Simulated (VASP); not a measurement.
# HfRu in VASP: a series of runs, part 2 of 2

VASP 6.6.1. Earlier steps stand in the parts before.

## (3) Single point, PBEsol (equal xx and yy strain of +1 %)

Contents of INCAR:

```
SYSTEM = HfRu
ALGO     = Normal         ! electronic algorithm
EDIFF    = 1E-7           ! SCF threshold, eV
ENCUT    = 520            ! plane-wave cutoff, eV
GGA      = PS             ! functional
ISIF     = 2              ! what is computed and relaxed
ISMEAR   = -1             ! smearing method
LASPH    = .True.         ! aspherical terms in the spheres
LCHARG   = .False.        ! write CHGCAR
LREAL    = .False.        ! projectors in reciprocal space
LWAVE    = .False.        ! write WAVECAR
NBANDS   = 19             ! bands
NELM     = 100            ! most SCF steps
PREC     = Accurate       ! precision mode
SIGMA    = 0.08           ! smearing width, eV
```

Contents of KPOINTS:

```
k-points
0
Gamma
  11 11 11
  0 0 0
```

Contents of POSCAR:

```
HfRu
1.0
    3.2572500000      0.0000000000      0.0000000000
    0.0000000000      3.2572500000      0.0000000000
    0.0000000000      0.0000000000      3.2250000000
Hf Ru
1 1
Direct
    0.0000000000      0.0000000000      0.0000000000
    0.5000000000      0.5000000000      0.5000000000
```

Potentials or basis: VASP PAW PBE potentials, release 64 (Hf_pv, Ru_pv).

The run is started by

```
> cat potpaw_PBE.64/Hf_pv/POTCAR potpaw_PBE.64/Ru_pv/POTCAR > POTCAR
> mpirun -np 1 vasp_std > vasp.out
```

OUTCAR:

```text
SYSTEM = HfRu
   EDIFF = 1E-7
   ENCUT = 520
   GGA = PS
   ISIF = 2
   ISMEAR = -1
   LASPH = .True.
   LREAL = .False.
   NELM = 100
   PREC = Accurate

 ion  position               nearest neighbor table
   1  0.000  0.000  0.000-   2 2.81   2 2.81   2 2.81   2 2.81   2 2.81   2 2.81   2 2.81   2 2.81

   2  0.500  0.500  0.500-   1 2.81   1 2.81   1 2.81   1 2.81   1 2.81   1 2.81   1 2.81   1 2.81

  LATTYP: Found a simple tetragonal cell.
 ALAT       =     3.2572500000
 C/A-ratio  =     0.9900990099

  Lattice vectors:

 A1 = (   3.2572500000,   0.0000000000,   0.0000000000)
 A2 = (   0.0000000000,   3.2572500000,   0.0000000000)
 A3 = (   0.0000000000,   0.0000000000,   3.2250000000)

Analysis of symmetry for initial positions (statically):
=====================================================================
 Subroutine PRICEL returns:
 Original cell was already a primitive cell.

 Routine SETGRP: Setting up the symmetry group for a
 simple tetragonal supercell.

 Subroutine GETGRP returns: Found 16 space group operations
 (whereof 16 operations were pure point group operations)
 out of a pool of 16 trial point group operations.

The static configuration has the point symmetry D_4h.

Analysis of symmetry for dynamics (positions and initial velocities):
=====================================================================
 Subroutine PRICEL returns:
 Original cell was already a primitive cell.

 Routine SETGRP: Setting up the symmetry group for a
 simple tetragonal supercell.

 Subroutine GETGRP returns: Found 16 space group operations
 (whereof 16 operations were pure point group operations)
 out of a pool of 16 trial point group operations.

The dynamic configuration has the point symmetry D_4h.

 Subroutine INISYM returns: Found 16 space group operations
 (whereof 16 operations are pure point group operations),
[... 109 lines left out ...]
   EMIN   =  10.00;   EMAX   =-10.00  energy-range for DOS
   EFERMI =   0.00;   METHOD = LEGACY
   ISMEAR =    -1;   SIGMA  =   0.08  broadening in eV -4-tet -1-fermi 0-gaus
   EFERMI_NEDOS =   21; number of points for ismear=-14 and -15
   IALGO  =     38    algorithm
   IMIX   =      4    mixing-type and parameters
     AMIX     =   0.40;   BMIX     =  1.00
     AMIX_MAG =   1.60;   BMIX_MAG =  1.00
  volume/ion in A,a.u.               =      17.11       115.45
  Fermi-wavevector in a.u.,A,eV,Ry     =   1.454570  2.748739 28.786849  2.115774
  Thomas-Fermi vector in A             =   2.571705
   LORBIT       =      0    0 simple, 1 ext, 2 COOP (PROOUT), +10 PAW based schemes
   GGA     = PS    functional components
   LHFCALC =     F    Hartree Fock is set to
   AEXX    =    0.0000 exact exchange contribution
   IVDW    =     0    specifies the selected vdW correction
   LEPSILON=     F    determine dielectric tensor
   LRPA    =     F    only Hartree local field effects (RPA)
 non-spin polarized calculation
  energy-cutoff  :      520.00
  volume of cell :       34.22
 maximum number of plane-waves:       935
   NGX = 13   NGY = 13   NGZ = 11

 number of electron      24.0000011 magnetization

 Free energy of the ion-electron system (eV)
  ---------------------------------------------------
  ext. energy  EPLUGINS =         0.00000000
  ---------------------------------------------------
  free energy    TOTEN  =       -22.21944444 eV

  energy without entropy =      -22.20959435  energy(sigma->0) =      -22.21451940

 E-fermi :   8.1920     XC(G=0): -12.7856

 val. band max:        8.1520910293   @ k =   0.3636   0.0000   0.4545
 cond. band min:       8.2078055993   @ k =   0.4545   0.0909   0.0909
 fundamental gap:      0.0557145700
 Fermi energy:         8.1920285781

 k-point     1 :       0.0000    0.0000    0.0000
  band No.  band energies     occupation
      1     -34.2948      2.00000
      2     -34.2948      2.00000
      3     -34.2771      2.00000
      4     -22.2209      2.00000
      5     -22.2209      2.00000
      6     -22.2099      2.00000
[... 505 lines left out ...]
      6     -22.2169      2.00000
[... 11 lines left out ...]
     18      15.4997      0.00000
     19      18.6709      0.00000

 [... further k-points ...]

------------------------ aborting loop because EDIFF is reached ----------------------------------------

  FORCE on cell =-STRESS in cart. coord.  units (eV):
  Direction    XX          YY          ZZ          XY          YZ          ZX
  --------------------------------------------------------------------------------------
  -------------------------------------------------------------------------------------
  Total       -1.8688617     -1.8688617     -1.3094590      0.0000000      0.0000000      0.0000000
  in kB      -87.5096298    -87.5096298    -61.3155435      0.0000000      0.0000000      0.0000000
  external PRESSURE =     -78.7782677 kB  Pullay stress =       0.0000000 kB

 VOLUME and BASIS-vectors are now :
 -----------------------------------------------------------------------------
  energy-cutoff  :      520.00
  volume of cell :       34.22
      direct lattice vectors                 reciprocal lattice vectors
     3.257250000  0.000000000  0.000000000     0.307007445  0.000000000  0.000000000
     0.000000000  3.257250000  0.000000000     0.000000000  0.307007445  0.000000000
     0.000000000  0.000000000  3.225000000     0.000000000  0.000000000  0.310077519

 POSITION                                       TOTAL-FORCE (eV/Angst)
 -----------------------------------------------------------------------------------
      0.00000      0.00000      0.00000         0.000000      0.000000      0.000000
      1.62862      1.62862      1.61250         0.000000      0.000000      0.000000
 -----------------------------------------------------------------------------------
    total drift:                                0.000000     -0.000000     -0.000000

  FREE ENERGIE OF THE ION-ELECTRON SYSTEM (eV)
  ---------------------------------------------------
  free  energy   TOTEN  =       -22.2194444446 eV

  energy  without entropy=      -22.2095943527  energy(sigma->0) =      -22.21451940
```

OSZICAR:

```text
N       E                     dE             d eps       ncg     rms          rms(c)
DAV:   1     0.162833577729E+03    0.16283E+03   -0.14218E+04  4788   0.129E+03
DAV:   2    -0.191417973232E+02   -0.18198E+03   -0.17783E+03  5319   0.359E+02
DAV:   3    -0.232187335284E+02   -0.40769E+01   -0.40478E+01  5569   0.496E+01
DAV:   4    -0.232519108741E+02   -0.33177E-01   -0.33165E-01  5747   0.452E+00
DAV:   5    -0.232524310471E+02   -0.52017E-03   -0.52014E-03  5615   0.485E-01    0.631E+01
DAV:   6    -0.225245248401E+02    0.72791E+00   -0.28043E+00  5262   0.118E+01    0.313E+01
DAV:   7    -0.229612164578E+02   -0.43669E+00   -0.74460E+00  5203   0.123E+01    0.237E+01
DAV:   8    -0.222234744394E+02    0.73774E+00   -0.43205E+00  5095   0.110E+01    0.345E+00
DAV:   9    -0.222200060426E+02    0.34684E-02   -0.69643E-02  5477   0.206E+00    0.259E+00
DAV:  10    -0.222194472436E+02    0.55880E-03   -0.23993E-03  5632   0.254E-01    0.317E-01
DAV:  11    -0.222194490803E+02   -0.18367E-05   -0.13391E-04  5603   0.717E-02    0.958E-02
DAV:  12    -0.222194444972E+02    0.45831E-05   -0.21384E-05  5692   0.222E-02    0.147E-02
DAV:  13    -0.222194445323E+02   -0.35056E-07   -0.14187E-06  5899   0.785E-03    0.301E-03
DAV:  14    -0.222194444446E+02    0.87691E-07   -0.35243E-08  3505   0.150E-03
   1 F= -.22219444E+02 E0= -.22214519E+02  d E =-.985009E-02
```

stdout:

```text
POSCAR found type information on POSCAR HfRu
 POSCAR found :  2 types and       2 ions
 scaLAPACK will be used
 -----------------------------------------------------------------------------
|                                                                             |
|                                                                             |
|     You enforced a specific xc type in the INCAR file but a different       |
|     I HOPE YOU KNOW WHAT YOU ARE DOING!                                     |
|                                                                             |
 -----------------------------------------------------------------------------

 LDA part: xc-table for (Slater+PW92), standard interpolation
 POSCAR, INCAR and KPOINTS ok, starting setup
 FFT: planning ... GRIDC
 FFT: planning ... GRID_SOFT
 FFT: planning ... GRID
 WAVECAR not read
 entering main loop
```

It took 2.1 min on 1 thread of AMD EPYC 7R13, shared host; peak memory 0.18 GiB.

Results:

| Item | Value |
| --- | --- |
| Free energy | -22.2194 eV |
| Pressure | -7.9 GPa |
| Band gap on the k mesh | zero (band 12 reaches 8.68 eV, above the bottom of band 13 at 7.44 eV) |

Caveat: the cell differs from its parent crystal (equal xx and yy strain of +1 %); the PAW data sets were made with another functional, which shifts forces and pressure a little; spin-orbit coupling is left out, which moves the levels of the heavy elements.

## (4) Single point, PBEsol (zz strain of +2 %)

Contents of INCAR:

```
SYSTEM = HfRu
ALGO = Normal ; EDIFF = 1E-7
ENCUT = 520 ; GGA = PS
ISIF = 2 ; ISMEAR = -1
LASPH = .True. ; LCHARG = .True.
LELF = .True. ; LREAL = .False.
LVHAR = .True. ; LWAVE = .False.
NBANDS = 19 ; NELM = 100
PREC = Accurate ; SIGMA = 0.08
```

KPOINTS is that of step 3.

Contents of POSCAR:

```
HfRu
1.0
    3.2250000000      0.0000000000      0.0000000000
    0.0000000000      3.2250000000      0.0000000000
    0.0000000000      0.0000000000      3.2895000000
Hf Ru
1 1
Direct
    0.0000000000      0.0000000000      0.0000000000
    0.5000000000      0.5000000000      0.5000000000
```

The run is started by

```
> cat potpaw_PBE.64/Hf_pv/POTCAR potpaw_PBE.64/Ru_pv/POTCAR > POTCAR
> mpirun -np 1 vasp_std > vasp.out
```

Wall time 2.4 min (1 thread of AMD EPYC 7R13, shared host); peak memory 0.18 GiB.

The run converged. Its results:

```
Free energy            : -22.2144 eV
Pressure               : -7.9 GPa
Band gap on the k mesh : zero (band 12 reaches 8.76 eV, above the bottom of band 13 at 7.42 eV)
```

Stress tensor (GPa, compression positive):
```
 -6.19   0.00   0.00
  0.00  -6.19   0.00
  0.00   0.00 -11.20
```

Levels at points of the mesh, in eV from the Fermi level:
```
           k point  band 10  band 11  band 12  band 13  band 14  band 15
(0.00, 0.00, 0.00)    -1.58    -1.58    -1.42     2.00     2.25     5.65
```

Caveat: the cell differs from its parent crystal (zz strain of +2 %); the PAW data sets were made with another functional, which shifts forces and pressure a little; spin-orbit coupling is left out, which moves the levels of the heavy elements.

## (5) Single point, PBEsol (equal xx and yy strain of +2 %)

Contents of INCAR:

```
SYSTEM = HfRu
ALGO = Normal
EDIFF = 1E-6
ENCUT = 520
GGA = PS
ISIF = 2
ISMEAR = -1
LASPH = .True.
LCHARG = .True.
LELF = .True.
LREAL = .False.
LVHAR = .True.
LWAVE = .False.
NBANDS = 19
NELM = 100
PREC = Accurate
SIGMA = 0.08
```

KPOINTS is that of step 4.

Contents of POSCAR:

```
HfRu
1.0
    3.2895000000      0.0000000000      0.0000000000
    0.0000000000      3.2895000000      0.0000000000
    0.0000000000      0.0000000000      3.2250000000
Hf Ru
1 1
Direct
    0.0000000000      0.0000000000      0.0000000000
    0.5000000000      0.5000000000      0.5000000000
```

The run is started by

```
> cat potpaw_PBE.64/Hf_pv/POTCAR potpaw_PBE.64/Ru_pv/POTCAR > POTCAR
> mpirun -np 1 vasp_std > vasp.out
```

It took 2.3 min on 1 thread of AMD EPYC 7R13, shared host; peak memory 0.18 GiB.

The run converged. Its results:

```yaml
Free_energy: -22.1734 eV
Pressure: -11.3 GPa
Band_gap_on_the_k_mesh: zero (band 12 reaches 8.46 eV, above the bottom of band 13 at 7.26 eV)
```

Stress tensor (GPa, compression positive):
```
-13.00   0.00   0.00
  0.00 -13.00   0.00
  0.00   0.00  -7.89
```

Levels at points of the mesh, in eV from the Fermi level:
```
           k point  band 8  band 9  band 10  band 11  band 12  band 13  band 14  band 15  band 16  band 17
(0.00, 0.00, 0.00)   -4.68   -4.63    -1.60    -1.43    -1.43     1.96     2.21     5.53     5.53     5.53
```

Caveat: the cell differs from its parent crystal (equal xx and yy strain of +2 %); the PAW data sets were made with another functional, which shifts forces and pressure a little; spin-orbit coupling is left out, which moves the levels of the heavy elements.

## (6) Single point, PBEsol (equal xy, yz and zx shear strains of -2 %)

Contents of INCAR:

```
SYSTEM = HfRu
  PREC = Accurate
  ENCUT = 520
  EDIFF = 1E-6
  ISMEAR = -1
  SIGMA = 0.08
  LREAL = .FALSE.
  LASPH = .TRUE.
  NELM = 100
  ALGO = Normal
  ISIF = 2
  LWAVE = .FALSE.
  LCHARG = .FALSE.
  GGA = PS
  NBANDS = 19
```

Contents of KPOINTS:

```
Automatic mesh
0
G
  11 11 11
  0 0 0
```

Contents of POSCAR:

```
HfRu
1.0
    3.2250000000     -0.0322500000     -0.0322500000
   -0.0322500000      3.2250000000     -0.0322500000
   -0.0322500000     -0.0322500000      3.2250000000
Hf Ru
1 1
Direct
    0.0000000000      0.0000000000      0.0000000000
    0.5000000000      0.5000000000      0.5000000000
```

Potentials or basis: VASP PAW PBE potentials, release 64 (Hf_pv, Ru_pv).

The run is started by

```
> cat potpaw_PBE.64/Hf_pv/POTCAR potpaw_PBE.64/Ru_pv/POTCAR > POTCAR
> mpirun -np 1 vasp_std > vasp.out
```

Run time: 2.3 min. Hardware: 1 thread of AMD EPYC 7R13, shared host; peak memory 0.19 GiB.

Results (log left out):

```
Free energy            : -22.2364 eV
Pressure               : -4.0 GPa
Band gap on the k mesh : zero (band 12 reaches 8.95 eV, above the bottom of band 13 at 7.64 eV)
```

Stress tensor (GPa, compression positive):
```
-3.96  1.65  1.65
 1.65 -3.96  1.65
 1.65  1.65 -3.96
```

Levels at points of the mesh, in eV from the Fermi level:
```csv
k point,band 8,band 9,band 10,band 11,band 12,band 13,band 14,band 15,band 16,band 17
"(0.00, 0.00, 0.00)",-4.93,-4.93,-1.80,-1.48,-1.48,2.18,2.18,5.66,5.66,6.03
```

Caveat: the cell differs from its parent crystal (equal xy, yz and zx shear strains of -2 %); the PAW data sets were made with another functional, which shifts forces and pressure a little; spin-orbit coupling is left out, which moves the levels of the heavy elements.

## (7) Summary

| cell | gap on the mesh (eV) | pressure (GPa) |
| --- | --- | --- |
| a = 3.225, b = 3.225, c = 3.257 Å, 2 atoms | none | -6.0 |
| a = 3.257, b = 3.257, c = 3.225 Å, 2 atoms | none | -7.9 |
| a = 3.225, b = 3.225, c = 3.289 Å, 2 atoms | none | -7.9 |
| a = 3.289, b = 3.289, c = 3.225 Å, 2 atoms | none | -11.3 |
| a = 3.225 Å, angles 91.1°, 2 atoms | none | -4.0 |

Alike in all rows: task single point; level PBEsol; potentials or basis VASP PAW PBE potentials, release 64 (Hf_pv, Ru_pv); no spin polarisation; k mesh 11 × 11 × 11; cutoff (eV) 520; smearing fermi-dirac 0.08 eV.

Caveats: the PAW data sets were made with another functional, which shifts forces and pressure a little; spin-orbit coupling is left out, which moves the levels of the heavy elements.

Absolute energies hang on the potentials; compare differences alone.
